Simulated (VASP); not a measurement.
# Li3CrSiO5 (P-1) in VASP: electric field gradients with LDA+U

Aim: the electric field gradients of Li3CrSiO5 with LDA+U.

Program: VASP 6.6.1. These are calculated values, not measurements. Logs are shortened: lines on timing, memory, paths and dates and some standing lists are left out, and cuts for length are marked.

## Step 1: The cell of the first run

The typed cell holds 20 atoms: a = 5.097 Å, b = 5.733 Å, c = 6.249 Å, α = 76.34°, β = 76.04°, γ = 73.51°.

## Step 2: Electric field gradients, LDA+U, collinear spin, ferromagnetic start

The input, INCAR:

```
SYSTEM = Li3CrSiO5
ALGO = Normal
EDIFF = 1E-8
ENCUT = 520
ISIF = 2
ISMEAR = -1
ISPIN = 2
KPAR = 4
LASPH = .True.
LCHARG = .False.
LDAU = .True.
LDAUJ = 0 0 0 0
LDAUL = 2 -1 -1 -1
LDAUPRINT = 1
LDAUTYPE = 2
LDAUU = 4.5 0 0 0
LEFG = .True.
LMAXMIX = 4
LORBIT = 11
LREAL = Auto
LWAVE = .False.
MAGMOM = 2.4 2.4 0 0 0 0 0 0 0 0 0 0 0 0 0 0 0 0 0 0
NBANDS = 75
NELM = 150
PREC = Accurate
SIGMA = 0.02
```

The input, KPOINTS:

```
k-points
0
Gamma
  5 4 4
  0 0 0
```

The input, POSCAR:

```
Li3CrSiO5
1.0
    5.0971790000      0.0000000000      0.0000000000
    1.6274020000      5.4968440000      0.0000000000
    1.5080230000      1.0929920000      5.9650540000
Cr Si O Li
2 2 10 6
Direct
    0.0982605999      0.6551741356      0.7879648507
    0.9017394001      0.3448258644      0.2120351493
    0.1008178509      0.1516970031      0.7846676807
    0.8991821491      0.8483029969      0.2153323193
    0.3506892072      0.8802936977      0.7178385730
    0.3480512215      0.3337580583      0.7206030052
    0.8445539714      0.9541869507      0.9049844137
    0.9971326677      0.2439873731      0.5244182350
    0.8431784094      0.4213668323      0.8943234478
    0.1568215906      0.5786331677      0.1056765522
    0.0028673323      0.7560126269      0.4755817650
    0.1554460286      0.0458130493      0.0950155863
    0.6519487785      0.6662419417      0.2793969948
    0.6493107928      0.1197063023      0.2821614270
    0.4849976521      0.7579131285      0.0070702426
    0.7045901567      0.5526015044      0.5972905571
    0.6851729074      0.0524176162      0.6030221280
    0.3148270926      0.9475823838      0.3969778720
    0.2954098433      0.4473984956      0.4027094429
    0.5150023479      0.2420868715      0.9929297574
```

Potentials or basis: VASP PAW LDA potentials, release 64 (Cr_pv, Si, O, Li_sv).

On the command line:

```
$ cat potpaw_LDA.64/Cr_pv/POTCAR potpaw_LDA.64/Si/POTCAR potpaw_LDA.64/O/POTCAR potpaw_LDA.64/Li_sv/POTCAR > POTCAR
$ mpirun -np 4 vasp_std > vasp.out
```

OUTCAR:

```text
SYSTEM = Li3CrSiO5
   EDIFF = 1E-8
   ENCUT = 520
   ISIF = 2
   ISMEAR = -1
   ISPIN = 2
   LASPH = .True.
   LORBIT = 11
   LREAL = Auto
   NELM = 150
   PREC = Accurate

 ion  position               nearest neighbor table
   1  0.098  0.655  0.788-   5 1.98   6 1.99   7 2.01  10 2.01   9 2.02  11 2.04  19 2.78  18 2.80
                            16 2.82   3 2.85  17 2.86   3 2.89   2 2.95   4 2.97
   2  0.902  0.345  0.212-  14 1.98  13 1.99  12 2.01   9 2.01  10 2.02   8 2.04  16 2.78  17 2.80
                            19 2.82   4 2.85  18 2.86   4 2.89   1 2.95   3 2.97
   3  0.101  0.152  0.785-   8 1.75   5 1.77   6 1.77   9 1.87   7 1.88  12 1.95  19 2.73  18 2.79
                            16 2.82   1 2.85  15 2.86  17 2.86  17 2.87   1 2.89   4 2.97   2 2.97
   4  0.899  0.848  0.215-  11 1.75  14 1.77  13 1.77  10 1.87  12 1.88   7 1.95  16 2.73  17 2.79
                            19 2.82   2 2.85  20 2.86  18 2.86  18 2.87   2 2.89   3 2.97   1 2.97
   5  0.351  0.880  0.718-   3 1.77   1 1.98  15 1.99  18 1.99  17 2.10
   6  0.348  0.334  0.721-   3 1.77  20 1.98   1 1.99  19 2.00  17 2.11
   7  0.845  0.954  0.905-   3 1.88   4 1.95   1 2.01  20 2.06  17 2.13
   8  0.997  0.244  0.524-   3 1.75  16 2.03   2 2.04  19 2.07  17 2.08  18 2.14
   9  0.843  0.421  0.894-   3 1.87   2 2.01   1 2.02  16 2.04  20 2.10
  10  0.157  0.579  0.106-   4 1.87   1 2.01   2 2.02  19 2.04  15 2.10
  11  0.003  0.756  0.476-   4 1.75  19 2.03   1 2.04  16 2.07  18 2.08  17 2.14
  12  0.155  0.046  0.095-   4 1.88   3 1.95   2 2.01  15 2.06  18 2.13
  13  0.652  0.666  0.279-   4 1.77  15 1.98   2 1.99  16 2.00  18 2.11
  14  0.649  0.120  0.282-   4 1.77   2 1.98  20 1.99  17 1.99  18 2.10
  15  0.485  0.758  0.007-  13 1.98   5 1.99  12 2.06  10 2.10   3 2.86
  16  0.705  0.553  0.597-  13 2.00   8 2.03   9 2.04  11 2.07   4 2.73   2 2.78   1 2.82   3 2.82

  17  0.685  0.052  0.603-  14 1.99   8 2.08   5 2.10   6 2.11   7 2.13  11 2.14   4 2.79   2 2.80
                             1 2.86   3 2.86   3 2.87
  18  0.315  0.948  0.397-   5 1.99  11 2.08  14 2.10  13 2.11  12 2.13   8 2.14   3 2.79   1 2.80
                             2 2.86   4 2.86   4 2.87
  19  0.295  0.447  0.403-   6 2.00  11 2.03  10 2.04   8 2.07   3 2.73   1 2.78   2 2.82   4 2.82

  20  0.515  0.242  0.993-   6 1.98  14 1.99   7 2.06   9 2.10   4 2.86

  Warning from LATTYP: Got some problem with cell dimensions!
  Tried to take original basis but could not verify dimensions!
  LATTYP: Found a triclinic cell.
 ALAT       =    15.1930862527
 B/A-ratio  =     1.0938632798
 C/A-ratio  =     0.9344483553
 COS(alpha) =     0.0021888976
 COS(beta)  =     0.5604400712
 COS(gamma) =     0.8281063775

  Lattice vectors:

 A1 = (   8.8057140000,   3.3108600000, -11.9301080000)
 A2 = (  11.9411390000,   9.9006960000,  -5.9650540000)
 A3 = (   0.4537310000,  -7.6828280000, -11.9301080000)

Analysis of symmetry for initial positions (statically):
=====================================================================
 Subroutine PRICEL returns:
 Original cell was already a primitive cell.

 Routine SETGRP: Setting up the symmetry group for a
 triclinic supercell.

 Subroutine GETGRP returns: Found  2 space group operations
 (whereof  2 operations were pure point group operations)
 out of a pool of  2 trial point group operations.

The static configuration has the point symmetry S_2 .

Analysis of symmetry for dynamics (positions and initial velocities):
=====================================================================
 Subroutine PRICEL returns:
 Original cell was already a primitive cell.

 Routine SETGRP: Setting up the symmetry group for a
 triclinic supercell.

 Subroutine GETGRP returns: Found  2 space group operations
 (whereof  2 operations were pure point group operations)
 out of a pool of  2 trial point group operations.

The dynamic configuration has the point symmetry S_2 .

Analysis of structural, dynamic, and magnetic symmetry:
=====================================================================
 Subroutine PRICEL returns:
 Original cell was already a primitive cell.

 Routine SETGRP: Setting up the symmetry group for a
 triclinic supercell.

 Subroutine GETGRP returns: Found  2 space group operations
[... 248 lines left out ...]

 Free energy of the ion-electron system (eV)
  ---------------------------------------------------
  ext. energy  EPLUGINS =         0.00000000
  ---------------------------------------------------
  free energy    TOTEN  =      -144.38316129 eV

  energy without entropy =     -144.38316129  energy(sigma->0) =     -144.38316129

 E-fermi :   5.2373     XC(G=0): -11.7226

 val. band max:        4.7753665939   @ k =   0.4000   0.0000   0.5000
 cond. band min:       7.8842695989   @ k =   0.4000   0.5000  -0.0000
 fundamental gap:      3.1089030050
 Fermi energy:         5.2372828462

 spin component 1

 k-point     1 :       0.0000    0.0000    0.0000
  band No.  band energies     occupation
      1     -38.6051      1.00000
      2     -38.6013      1.00000
      3     -38.5752      1.00000
      4     -38.5226      1.00000
      5     -38.4999      1.00000
      6     -38.4960      1.00000
[... 3353 lines left out ...]
     66      13.0518      0.00000
     67      13.0624      0.00000

 [... further k-points ...]

 [bands above 67 left out]

------------------------ aborting loop because EDIFF is reached ----------------------------------------

  FORCE on cell =-STRESS in cart. coord.  units (eV):
  Direction    XX          YY          ZZ          XY          YZ          ZX
  --------------------------------------------------------------------------------------
  -------------------------------------------------------------------------------------
  Total       -9.0442753    -10.5498668    -11.1067602     -0.5497644      0.1925695     -0.8562065
  in kB      -86.7015140   -101.1346286   -106.4731985     -5.2702291      1.8460375     -8.2078885
  external PRESSURE =     -98.1031137 kB  Pullay stress =       0.0000000 kB

 VOLUME and BASIS-vectors are now :
 -----------------------------------------------------------------------------
  energy-cutoff  :      520.00
  volume of cell :      167.13
      direct lattice vectors                 reciprocal lattice vectors
     5.097179000  0.000000000  0.000000000     0.196186950 -0.058083336 -0.038955190
     1.627402000  5.496844000  0.000000000     0.000000000  0.181922572 -0.033334135
     1.508023000  1.092992000  5.965054000     0.000000000  0.000000000  0.167643076

 POSITION                                       TOTAL-FORCE (eV/Angst)
 -----------------------------------------------------------------------------------
      2.75535      4.46263      4.70025        -0.043883     -0.023517     -0.125608
      5.47725      2.12721      1.26480         0.043883      0.023517      0.125608
      1.94406      1.69149      4.68059         0.009838     -0.006261     -0.041734
      6.28855      4.89835      1.28447        -0.009838      0.006261      0.041734
      4.30263      5.62343      4.28195        -0.018022      0.119077     -0.001999
      3.40392      2.62223      4.29844        -0.084926     -0.083435      0.017697
[... 12 lines left out ...]
      2.84115      2.89944      2.40218        -0.048809      0.018279      0.019830
      4.51639      2.41598      5.92288         0.048627     -0.027092     -0.027258
 -----------------------------------------------------------------------------------
    total drift:                               -0.000000     -0.000000     -0.000000

  FREE ENERGIE OF THE ION-ELECTRON SYSTEM (eV)
  ---------------------------------------------------
  free  energy   TOTEN  =      -144.3831612941 eV

  energy  without entropy=     -144.3831612941  energy(sigma->0) =     -144.38316129

 Electric field gradients (V/A^2)
---------------------------------------------------------------------
 ion       V_xx      V_yy      V_zz      V_xy      V_xz      V_yz
---------------------------------------------------------------------
   1       3.216   -14.891    11.675    -7.392     5.480    -2.671
   2       3.216   -14.891    11.675    -7.392     5.480    -2.671
   3      -0.227    -8.958     9.185    -2.012     0.589    -0.248
   4      -0.227    -8.958     9.185    -2.012     0.589    -0.248
   5       2.190    49.460   -51.650    -1.214   -14.563    13.178
   6       9.780    33.405   -43.185    25.948   -19.481    -3.077
[... 12 lines left out ...]
  19       0.235    -0.099    -0.137     0.206    -0.181     0.265
  20       0.144     0.748    -0.891     0.104    -0.878     0.223
---------------------------------------------------------------------

 Electric field gradients after diagonalization (V/A^2)
 (convention: |V_zz| > |V_xx| > |V_yy|)
----------------------------------------------------------------------
 ion       V_xx      V_yy      V_zz     asymmetry (V_yy - V_xx)/ V_zz
----------------------------------------------------------------------
   1      15.495     2.047   -17.542       0.767
   2      15.495     2.047   -17.542       0.767
   3       9.230     0.171    -9.400       0.964
   4       9.230     0.171    -9.400       0.964
   5      51.347     5.459   -56.806       0.808
   6     -49.943    -2.045    51.987       0.921
[... 12 lines left out ...]
  19       0.342     0.145    -0.486       0.404
  20       0.778     0.642    -1.420       0.096
----------------------------------------------------------------------

           NMR quadrupolar parameters

 Cq : quadrupolar parameter    Cq=e*Q*V_zz/h
 eta: asymmetry parameters     (V_yy - V_xx)/ V_zz
 Q  : nuclear electric quadrupole moment in mb (millibarn)
----------------------------------------------------------------------
 ion       Cq(MHz)       eta       Q (mb)
----------------------------------------------------------------------
   1      -0.042       0.767       1.000
   2      -0.042       0.767       1.000
   3      -0.023       0.964       1.000
   4      -0.023       0.964       1.000
   5      -0.137       0.808       1.000
   6       0.126       0.921       1.000
[... 12 lines left out ...]
  19      -0.001       0.404       1.000
  20      -0.003       0.096       1.000
----------------------------------------------------------------------

 total charge

# of ion       s       p       d       tot
------------------------------------------
    1        0.301   6.360   4.023  10.684
    2        0.301   6.360   4.023  10.684
    3        0.604   0.837   0.000   1.441
    4        0.604   0.837   0.000   1.441
    5        1.538   3.544   0.000   5.082
    6        1.538   3.540   0.000   5.078
[... 12 lines left out ...]
   19        2.020   0.079   0.000   2.098
   20        2.021   0.077   0.000   2.098
--------------------------------------------------
tot         29.316  50.262   8.047  87.625

 magnetization (x)

# of ion       s       p       d       tot
------------------------------------------
    1        0.022   0.022   2.877   2.921
    2        0.022   0.022   2.877   2.921
    3        0.008   0.005   0.000   0.013
    4        0.008   0.005   0.000   0.013
    5       -0.001  -0.007   0.000  -0.008
    6       -0.001  -0.005   0.000  -0.006
[... 12 lines left out ...]
   19        0.000  -0.001   0.000  -0.001
   20        0.000  -0.000   0.000   0.000
--------------------------------------------------
tot          0.051  -0.021   5.754   5.783
```

Run time: 5.6 min. Hardware: 4 MPI ranks of Intel Xeon 6975P-C (Granite Rapids), shared host; peak memory 0.69 GiB.

Results:

| Item | Value |
| --- | --- |
| Free energy | -144.3832 eV |
| Largest force | 0.154 eV/Å |
| Band gap on the k mesh | 3.11 eV (least direct gap 3.23 eV) |
| Net moment | 6.00 μB per cell |
| Site moments | Cr +2.92; Si +0.01; O -0.01, +0.02, -0.03 (each value once); Li +0.00, -0.00 (each value once) μB |
| Largest electric field gradient by atom | Cr -17.5; Si -9.4; O -56.8, +52.0, -33.8, +84.8, +28.3 (each value once); Li -1.4, -0.5, +0.5 (each value once) V/Å² |
| Valence electrons inside the program's atomic spheres | Cr 10.68; Si 1.44; O 5.08, 5.09, 5.06 (each value once); Li 2.10 |

Forces on the atoms (eV/Å):
```
Cr  -0.044 -0.024 -0.126
Cr   0.044  0.024  0.126
Si   0.010 -0.006 -0.042
Si  -0.010  0.006  0.042
O   -0.018  0.119 -0.002
O   -0.085 -0.083  0.018
O    0.083  0.106  0.029
O    0.026  0.005  0.040
O   -0.017 -0.108 -0.108
O    0.017  0.108  0.108
O   -0.026 -0.005 -0.040
O   -0.083 -0.106 -0.029
O    0.085  0.083 -0.018
O    0.018 -0.119  0.002
Li  -0.049  0.027  0.027
Li   0.049 -0.018 -0.020
Li  -0.021  0.014 -0.002
Li   0.021 -0.014  0.002
Li  -0.049  0.018  0.020
Li   0.049 -0.027 -0.027
```

Levels at points of the mesh, in eV from the valence-band top:
Spin up:
```
           k point  band 54  band 55  band 56  band 57  band 58  band 59  band 60  band 61  band 62  band 63
(0.00, 0.00, 0.00)    -1.10    -0.89    -0.79    -0.47    -0.09     3.14     3.18     3.78     3.79     4.14
(0.00, 0.50, 0.00)    -0.96    -0.70    -0.63    -0.51    -0.47     3.23     3.32     3.40     3.43     4.14
(0.00, 0.00, 0.50)    -0.93    -0.78    -0.70    -0.55    -0.02     3.42     3.42     3.78     3.81     4.14
(0.00, 0.50, 0.50)    -1.03    -0.68    -0.62    -0.53    -0.50     3.15     3.33     3.58     3.60     4.14
```
Spin down:
| k point | band 49 | band 50 | band 51 | band 52 | band 53 | band 54 | band 55 | band 56 |
| --- | --- | --- | --- | --- | --- | --- | --- | --- |
| (0.00, 0.00, 0.00) | -1.36 | -1.22 | -0.91 | -0.61 | 3.85 | 3.88 | 4.15 | 4.39 |
| (0.00, 0.50, 0.00) | -1.26 | -1.21 | -1.16 | -0.96 | 4.23 | 4.28 | 4.40 | 4.53 |
| (0.00, 0.00, 0.50) | -1.39 | -1.17 | -0.80 | -0.67 | 3.97 | 3.98 | 4.31 | 4.49 |
| (0.00, 0.50, 0.50) | -1.16 | -1.07 | -1.03 | -0.95 | 4.19 | 4.31 | 4.48 | 4.48 |

Electric field gradients, principal values (V/Å²):
| atom | least | middle | greatest (by size) |
| --- | --- | --- | --- |
| 1 Cr | 2.047 | 15.495 | -17.542 |
| 2 Cr | 2.047 | 15.495 | -17.542 |
| 3 Si | 0.171 | 9.230 | -9.400 |
| 4 Si | 0.171 | 9.230 | -9.400 |
| 5 O | 5.459 | 51.347 | -56.806 |
| 6 O | -2.045 | -49.943 | 51.987 |
| 7 O | 3.503 | 30.293 | -33.796 |
| 8 O | -29.552 | -55.232 | 84.783 |
| 9 O | -3.280 | -25.013 | 28.293 |
| 10 O | -3.280 | -25.013 | 28.293 |
| 11 O | -29.552 | -55.232 | 84.783 |
| 12 O | 3.503 | 30.293 | -33.796 |
| 13 O | -2.045 | -49.943 | 51.987 |
| 14 O | 5.459 | 51.347 | -56.806 |
| 15 Li | 0.642 | 0.778 | -1.420 |
| 16 Li | 0.145 | 0.342 | -0.486 |
| 17 Li | -0.133 | -0.386 | 0.520 |
| 18 Li | -0.133 | -0.386 | 0.520 |
| 19 Li | 0.145 | 0.342 | -0.486 |
| 20 Li | 0.642 | 0.778 | -1.420 |

Eigenvalues of the final occupation matrices:
| site | spin | trace | eigenvalues |
| --- | --- | --- | --- |
| site 1 d | 1 | 3.47 | 0.29 0.32 0.95 0.95 0.96 |
| site 1 d | 2 | 0.59 | 0.04 0.05 0.06 0.20 0.22 |
| site 2 d | 1 | 3.47 | 0.29 0.32 0.95 0.95 0.96 |
| site 2 d | 2 | 0.59 | 0.04 0.05 0.06 0.20 0.22 |

Caveat: the cutoff is under 1.25 times the usual one of these potentials, so pressure, stress and relaxed cells hold a basis-set (Pulay) error; without QUAD_EFG the Cq values of the log hold for a quadrupole moment of 1 mb, not for the nuclei; an odd mesh through Γ misses points on the zone boundary, where band edges can lie; only a ferromagnetic start was run, and an antiferromagnetic order may lie lower in energy.
